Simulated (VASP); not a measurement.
**The (1 0 0) face of Be (space group 229): relaxation and electronic structure**

Wanted: how the (1 0 0) face of Be (space group 229) relaxes, and what it costs to take an electron out.

Main program and level: VASP 6.6.1; PBEsol; plane waves and PAW (Be).

Report form: the programs' logs are mostly left out.

## 1. The starting structure

The cell holds 8 atoms: 8 Be. Its edges and angles: a = 2.506 Å, b = 2.506 Å, c = 21.772 Å, α = 90.0°, β = 90.0°, γ = 90.0°. It derives from Be. Vacuum lies along c.

As a file:

```cif
data_structure
_symmetry_space_group_name_H-M 'P 1'
_symmetry_Int_Tables_number 1
_cell_length_a 2.5062
_cell_length_b 2.5062
_cell_length_c 21.7718
_cell_angle_alpha 90.000
_cell_angle_beta 90.000
_cell_angle_gamma 90.000
_cell_volume 136.75
loop_
_atom_site_label
_atom_site_type_symbol
_atom_site_fract_x
_atom_site_fract_y
_atom_site_fract_z
_atom_site_occupancy
Be1 Be 0.00000 0.00000 0.70145 1
Be2 Be 0.50000 0.50000 0.64389 1
Be3 Be 0.00000 0.00000 0.58634 1
Be4 Be 0.50000 0.50000 0.52878 1
Be5 Be 0.00000 0.00000 0.47122 1
Be6 Be 0.50000 0.50000 0.41366 1
Be7 Be 0.00000 0.00000 0.35611 1
Be8 Be 0.50000 0.50000 0.29855 1
```

## 2. Surface relaxation

The free atoms relax, while those held by selective dynamics keep their cut positions.

Input file INCAR:

```
SYSTEM = Be
PREC = Normal
ENCUT = 300
EDIFF = 1E-05
NELM = 120
ISMEAR = 0
SIGMA = 0.05
LREAL = .FALSE.
ALGO = Fast
GGA = PS
NBANDS = 16
LORBIT = 11
LWAVE = .FALSE.
LCHARG = .FALSE.
KPAR = 4
IBRION = 2
NSW = 40
ISIF = 2
EDIFFG = -0.03
POTIM = 0.4
MAXMIX = 40
IDIPOL = 3
LDIPOL = .TRUE.
DIPOL = 0.5 0.5 0.5
```

Input file POSCAR:

```
Be
1.0
    2.5062419026      0.0000000000      0.0000000000
    0.0000000000      2.5062419026      0.0000000000
    0.0000000000      0.0000000000     21.7718466591
Be
8
Selective dynamics
Direct
    1.0000000000      1.0000000000      0.7014493030  T T T
    0.5000000000      0.5000000000      0.6438923590  T T T
    1.0000000000      1.0000000000      0.5863354150  T T T
    0.5000000000      0.5000000000      0.5287784720  F F F
    1.0000000000      1.0000000000      0.4712215280  F F F
    0.5000000000      0.5000000000      0.4136645850  T T T
    1.0000000000      1.0000000000      0.3561076410  T T T
    0.5000000000      0.5000000000      0.2985506970  T T T
```

Input file KPOINTS:

```
Automatic mesh
0
Gamma
9 9 1
0 0 0
```

PAW data sets: Be (PBE family, release 64).

On the command line:

```console
> mpirun -np 4 vasp_std
```

Run time: 7.6 s. Hardware: 4 MPI ranks of AMD EPYC 7R43, shared host; peak memory 0.44 GiB; 28 s of CPU time.

The PAW data sets were made with PBE, which is usual practice but a small mismatch for other functionals. The run keeps the 16 symmetry operations of its start, so it cannot find a distortion of lower symmetry.

The steps of the relaxation:

| step | energy less that of the first step (eV) | largest force (eV/Å) |
| --- | --- | --- |
| 1 | 0.0000 | 0.2858 |
| 2 | -0.0067 | 0.2245 |
| 3 | -0.0135 | 0.1418 |
| 4 | -0.0165 | 0.1151 |
| 5 | -0.0207 | 0.1286 |
| 6 | -0.0238 | 0.0980 |
| 7 | -0.0281 | 0.0298 |

The atoms that moved most (Å):

| atom | dx | dy | dz | length |
| --- | --- | --- | --- | --- |
| Be8 | 0.000 | 0.000 | 0.118 | 0.118 |
| Be1 | 0.000 | 0.000 | -0.118 | 0.118 |
| Be7 | 0.000 | 0.000 | 0.047 | 0.047 |
| Be2 | 0.000 | 0.000 | -0.047 | 0.047 |
| Be6 | 0.000 | 0.000 | 0.026 | 0.026 |
| Be3 | 0.000 | 0.000 | -0.026 | 0.026 |

Final coordinates:

```xyz
8
Lattice="2.5062 0.0000 0.0000 0.0000 2.5062 0.0000 0.0000 0.0000 21.7718" Properties=species:S:1:pos:R:3
Be    2.5062    2.5062   15.1539
Be    1.2531    1.2531   13.9720
Be    2.5062    2.5062   12.7395
Be    1.2531    1.2531   11.5125
Be    2.5062    2.5062   10.2594
Be    1.2531    1.2531    9.0323
Be    2.5062    2.5062    7.7998
Be    1.2531    1.2531    6.6180
```

Numbers from this step:

```
electronic cycles       : 45
electrons               : 16
free energy (TOTEN)     : -29.74 eV
energy at zero smearing : -29.74 eV
Fermi energy            : 1.892 eV
metallic                : yes
dipole moment           : 0, 0, 0 e·Å
```

The run ended after 7 ionic steps, 0.028 eV below its first step, once the forces on the free atoms met EDIFFG = -0.03.

## 3. Vacuum level and density of states

A static run writes the electrostatic potential without exchange and correlation (LVHAR), which is flat in the vacuum and gives the level to count from. The dipole correction cancels the field that unlike faces would set up across the vacuum.

Input file INCAR:

```
SYSTEM = Be
PREC = Normal
ENCUT = 300
EDIFF = 1E-06
NELM = 120
ISMEAR = 0
SIGMA = 0.05
LREAL = .FALSE.
ALGO = Fast
GGA = PS
NBANDS = 28
LORBIT = 11
LWAVE = .FALSE.
LCHARG = .TRUE.
IDIPOL = 3
LDIPOL = .TRUE.
DIPOL = 0.5 0.5 0.5
LVHAR = .TRUE.
LVACPOTAV = .TRUE.
LELF = .TRUE.
NEDOS = 1500
```

Input file POSCAR:

```
Be
1.0
    2.5062419026      0.0000000000      0.0000000000
    0.0000000000      2.5062419026      0.0000000000
    0.0000000000      0.0000000000     21.7718466591
Be
8
Direct
    0.0000000000      0.0000000000      0.6960312739
    0.5000000000      0.5000000000      0.6417468603
    0.0000000000      0.0000000000      0.5851370181
    0.5000000000      0.5000000000      0.5287784720
    0.0000000000      0.0000000000      0.4712215280
    0.5000000000      0.5000000000      0.4148629819
    0.0000000000      0.0000000000      0.3582531397
    0.5000000000      0.5000000000      0.3039687261
```

KPOINTS is that of step 2.

Input file KPOINTS_OPT:

```
Line mode
14
Line-mode
Reciprocal
  0.50000000   0.50000000   0.00000000 M
  0.00000000   0.00000000   0.00000000 GAMMA

  0.00000000   0.00000000   0.00000000 GAMMA
  0.00000000   0.50000000   0.00000000 X

  0.00000000   0.50000000   0.00000000 X
  0.50000000   0.50000000   0.00000000 M
```

On the command line:

```console
> mpirun -np 4 vasp_std
```

Wall time 8.8 s (4 MPI ranks); peak memory 0.37 GiB.

Numbers from this step:

```
electronic cycles                          : 19
Fermi energy                               : 1.893 eV
DOS at the Fermi level                     : 0.8805 states/eV/cell
vacuum levels                              : 5.191, 5.191 eV
work functions of the upper and lower face : 3.298, 3.298 eV
```

The electronic bands at the labelled points (eV, zero at the Fermi level; # counts the bands kept):

| point | #5 | #6 | #7 | #8 | #9 | #10 | #11 | #12 |
| --- | --- | --- | --- | --- | --- | --- | --- | --- |
| M | -2.42 | -2.42 | -0.32 | -0.32 | 0.45 | 0.45 | 0.52 | 0.52 |
| 0.54 of the way | -4.36 | -2.37 | -1.63 | -0.72 | -0.57 | 0.85 | 0.97 | 2.93 |
| Γ | -6.13 | -4.05 | -2.00 | 0.17 | 2.22 | 3.35 | 3.57 | 4.23 |
| 0.46 of the way | -5.30 | -3.35 | -1.81 | -1.42 | 0.60 | 0.98 | 2.59 | 3.48 |
| X | -5.83 | -5.83 | -4.36 | -4.36 | 0.34 | 0.34 | 2.13 | 2.13 |
| 0.46 of the way | -4.80 | -4.80 | -3.28 | -3.28 | 0.79 | 0.79 | 2.36 | 2.36 |
| M | -2.42 | -2.42 | -0.32 | -0.32 | 0.45 | 0.45 | 0.52 | 0.52 |

The density of states has structure finer than the step of the table below, so its rows give means over 0.5 eV, whole bins alone (the curve runs from -12.0 to 8.00 eV). Peaks (eV: height): total 0.50: 6.52, 0.69: 7.22, 4.07: 10.3, 5.94: 8.13, 6.11: 7.00, 6.43: 7.47, 6.66: 9.38; Be s -9.00: 1.32, 0.25: 1.54, 0.50: 1.23, 1.93: 1.29, 4.07: 1.75, 4.91: 1.31, 6.62: 1.56; Be p -3.83: 2.92, -3.18: 2.54, 1.05: 2.79, 4.07: 3.02, 6.11: 2.78, 6.66: 2.67, 6.87: 3.36.

The density of states by energy, zero at the Fermi level; means over each step; values in states/eV/cell:

| energy (eV) | total | Be s | Be p |
| --- | --- | --- | --- |
| -11.5 | 0.381 | 0.214 | 0.0146 |
| -11.0 | 0.846 | 0.438 | 0.0682 |
| -10.5 | 0.342 | 0.170 | 0.0354 |
| -10.0 | 1.07 | 0.490 | 0.149 |
| -9.5 | 0.822 | 0.359 | 0.128 |
| -9.0 | 1.46 | 0.577 | 0.288 |
| -8.5 | 0.759 | 0.270 | 0.180 |
| -8.0 | 1.42 | 0.482 | 0.348 |
| -7.5 | 1.65 | 0.508 | 0.459 |
| -7.0 | 1.25 | 0.355 | 0.371 |
| -6.5 | 1.77 | 0.409 | 0.634 |
| -6.0 | 1.72 | 0.379 | 0.609 |
| -5.5 | 2.32 | 0.415 | 0.925 |
| -5.0 | 1.70 | 0.210 | 0.771 |
| -4.5 | 2.22 | 0.255 | 1.01 |
| -4.0 | 2.38 | 0.218 | 1.11 |
| -3.5 | 2.30 | 0.188 | 1.07 |
| -3.0 | 2.09 | 0.113 | 1.02 |
| -2.5 | 1.54 | 0.0796 | 0.773 |
| -2.0 | 0.835 | 0.0173 | 0.401 |
| -1.5 | 1.38 | 0.0219 | 0.696 |
| -1.0 | 0.831 | 0.0326 | 0.449 |
| -0.5 | 0.538 | 0.00253 | 0.279 |
| 0.0 | 1.49 | 0.265 | 0.480 |
| 0.5 | 4.31 | 0.765 | 1.30 |
| 1.0 | 2.54 | 0.238 | 1.05 |
| 1.5 | 1.65 | 0.298 | 0.609 |
| 2.0 | 2.73 | 0.518 | 0.897 |
| 2.5 | 2.72 | 0.247 | 1.16 |
| 3.0 | 1.26 | 0.123 | 0.492 |
| 3.5 | 2.41 | 0.225 | 0.932 |
| 4.0 | 5.35 | 0.692 | 1.73 |
| 4.5 | 1.38 | 0.0748 | 0.475 |
| 5.0 | 3.65 | 0.445 | 1.24 |
| 5.5 | 2.24 | 0.194 | 0.955 |
| 6.0 | 4.58 | 0.483 | 1.50 |
| 6.5 | 5.20 | 0.701 | 1.61 |
| 7.0 | 3.04 | 0.314 | 1.30 |
| 7.5 | 2.77 | 0.309 | 0.874 |

The planar average of the electrostatic potential oscillates, so the rows of the table below give means over windows of 1.25 Å about each position, cut where the curve ends. Its maxima inside the range that stand out by 2 % of the span (Å: eV): 7.3: -6.34, 8.4: -5.90, 9.6: -5.9, 10.9: -5.65, 12.1: -5.9, 13.4: -5.90, 14.5: -6.34. Its minima: 6.7: -8.99, 7.8: -9.08, 9.1: -9.18, 10.2: -9.17, 11.6: -9.17, 12.7: -9.18, 13.9: -9.08, 15.1: -8.99.

Zero at the Fermi level. Planar average of the electrostatic potential against height; means over each step:

height (Å), planar average of the electrostatic potential (eV) and a bar from the least value:
```
     0.62       3.30 ##############################
     1.88       3.30 ##############################
     3.12       3.29 ##############################
     4.38       3.11 ##############################
     5.62      -0.03 #####################
     6.88      -7.82 #
     8.12      -7.90 #
     9.38      -7.96 
    10.62      -7.81 #
    11.88      -7.95 
    13.12      -7.94 
    14.38      -8.09 
    15.62      -4.37 ##########
    16.88       2.65 ############################
    18.12       3.27 ##############################
    19.38       3.30 ##############################
    20.62       3.30 ##############################
```

Density of states in the PAW spheres, an atom over height of the layer and energy from the Fermi level.

Ten even steps from '0' (0.009 states/eV) to '9' (0.423 states/eV), each cell a mean:
```
93433439
31111113
00000000
00000000
01122110
31222213
10000001
22011022
22100122
54333345
34333343
34433443
44233244
23333332
12333321
23344332
24433442
22333322
11222211
22222222
12211221
23233232
```
Columns: height of the layer (Å) from 6.6 to 15.2; rows upwards: energy from the Fermi level (eV) from -7.9 to 0.5.

ELF in the ca plane at fractional y = 0.000, with atoms of Be within 0.2 Å of it. It is the smooth field of the valence electrons, not physical close to the nuclei.

Ten even steps from '0' (0.00) to '9' (0.76), each cell a mean:
```
01346888620157851026774102677310123210000000
01357899853468874347876435787643454310000000
01357999987778887778888777788888875310000000
01357999998878888888888887889999986420000000
01357999988778887778888777888999875320000000
01357899875578876467887546788766664310000000
01346888630157862026775103677411233210000000
01246788510047851015774001576200023210000000
```
Columns run along c (16.0 Å, from fractional 0.19 to 0.93 of the cell), rows up along a (2.5 Å). Atoms in or near the plane, at fractional coordinates: Be at (0.70, 0.00), Be at (0.59, 0.00), Be at (0.47, 0.00), Be at (0.36, 0.00).

Valence density in the ca plane at fractional y = 0.000, with atoms of Be within 0.2 Å of it. It is the smooth field of the valence electrons, not physical close to the nuclei.

Ten even steps from '0' (0.00 e/Å³) to '9' (0.28 e/Å³), each cell a mean:
```
00001347885689997579999657999854421000000000
00001357998899999899999989999986421000000000
00001357999999999999999999999997521000000000
00001368999999999988899999999987421000000000
00001358999999999999899999999997421000000000
00001357999999999999999999999997521000000000
00001357886799998689999768999965421000000000
00001246873589996369999536999732321000000000
```
Columns run along c (16.0 Å, from fractional 0.19 to 0.93 of the cell), rows up along a (2.5 Å). Atoms in or near the plane, at fractional coordinates: Be at (0.70, 0.00), Be at (0.59, 0.00), Be at (0.47, 0.00), Be at (0.36, 0.00).

Electrostatic potential energy in the ca plane at fractional y = 0.000, with atoms of Be within 0.2 Å of it. With pseudopotentials it is smooth inside the atoms' cores, unlike the true potential.

Ten even steps from '0' (-35 eV) to '9' (5 eV), each cell a mean:
```
99999999720058871016886001788400379999999999
99999999863478875357887435888633689999999999
99999999887888888788888878888877899999999999
99999998888888888888888888888888999999999999
99999998888888888888888888888888899999999999
99999999875688886568888657888765789999999999
99999999730168872027886103788500489999999999
99999999711048860205885010687200279999999999
```
Columns run along c (16.0 Å, from fractional 0.19 to 0.93 of the cell; values clipped at the 3rd and 97th percentile), rows up along a (2.5 Å). Atoms in or near the plane, at fractional coordinates: Be at (0.70, 0.00), Be at (0.59, 0.00), Be at (0.47, 0.00), Be at (0.36, 0.00).

The map of layer states is cut here 0.5 eV above the Fermi level, so it leaves out the states above that.

The vacuum level lies 3.30 eV above the Fermi level at the upper face; both faces agree, as the slab has next to no dipole.

The program found no field-free point at its default tolerance, but its printed level agrees with the flat part of the planar average.

On this mesh the fine structure of the density of states is sampling noise, and high empty states may be cut by the number of bands.

## 4. Derived quantities

This step: slab, PBEsol; plane waves and PAW (VASP 6.6.1).

Derived from the runs above.

## 5. Slab, bad settings

This step: PBEsol; plane waves and PAW (Be) (VASP 6.6.1).

As a lesson, the run is repeated with a fault in its input.

Input file INCAR:

```
SYSTEM = Be
PREC = Normal
ENCUT = 150
EDIFF = 1E-06
NELM = 62
ISMEAR = 0
SIGMA = 0.05
LREAL = .FALSE.
ALGO = Fast
GGA = PS
NBANDS = 16
LORBIT = 11
LWAVE = .FALSE.
LCHARG = .FALSE.
KPAR = 4
IDIPOL = 3
LDIPOL = .TRUE.
DIPOL = 0.5 0.5 0.5
LVHAR = .TRUE.
LVACPOTAV = .TRUE.
```

Input file POSCAR:

```
Be
1.0
    2.5062419026      0.0000000000      0.0000000000
    0.0000000000      2.5062419026      0.0000000000
    0.0000000000      0.0000000000     21.7718466591
Be
8
Selective dynamics
Direct
    0.0000000000      0.0000000000      0.6960312739  T T T
    0.5000000000      0.5000000000      0.6417468603  T T T
    0.0000000000      0.0000000000      0.5851370181  T T T
    0.5000000000      0.5000000000      0.5287784720  F F F
    0.0000000000      0.0000000000      0.4712215280  F F F
    0.5000000000      0.5000000000      0.4148629819  T T T
    0.0000000000      0.0000000000      0.3582531397  T T T
    0.5000000000      0.5000000000      0.3039687261  T T T
```

KPOINTS is that of step 3.

On the command line:

```console
> mpirun -np 4 vasp_std
```

Elapsed: 2 s, on 4 MPI ranks; peak memory 0.31 GiB; 5.9 s of CPU time.

The fault in the input: cutoff far too low. The run ended without an error; the comparison shows what it cost.

Against the run that it repeats, NBANDS also differs.

Side by side:

| quantity | this run | the run it repeats | difference |
| --- | --- | --- | --- |
| energy at zero smearing (eV) | -29.161 | -29.740 | 0.579 |
| free energy (TOTEN) (eV) | -29.161 | -29.740 | 0.579 |
| Fermi energy (eV) | 1.9206 | 1.8926 | 0.0280 |
| electronic cycles | 18 | 19 | -1 |

One result that differs is the energy at zero smearing, -29.2 eV against -29.7 eV.

The total energy moves by 72.4 meV an atom.

## 6. Summary of results

```yaml
work_function_of_the_clean_slab: 3.30 eV
```

In words: The work function is 3.30 eV at both faces. The atom that ends on top (Be) moved inwards by 0.12 Å. The cell in the plane was kept as given and was not relaxed here.

[Lines on the potential files, build, host, timing and source positions are cut from VASP's logs without a mark.]

[Logs are printed without paths, hosts, clocks, repeated set-up lines and the standing remarks that a program may print on its own settings, such as how far it seeks lower states.]

[Hosts, paths, dates, database ids (printed as entryN), source tags and the programs' standing remarks are cut or masked in the printed files.]

[Runs that stopped without an error message from VASP are left out.]

[In band tables of VASP the shares of atoms and orbitals are scaled to a sum of 1 inside the atoms' spheres.]
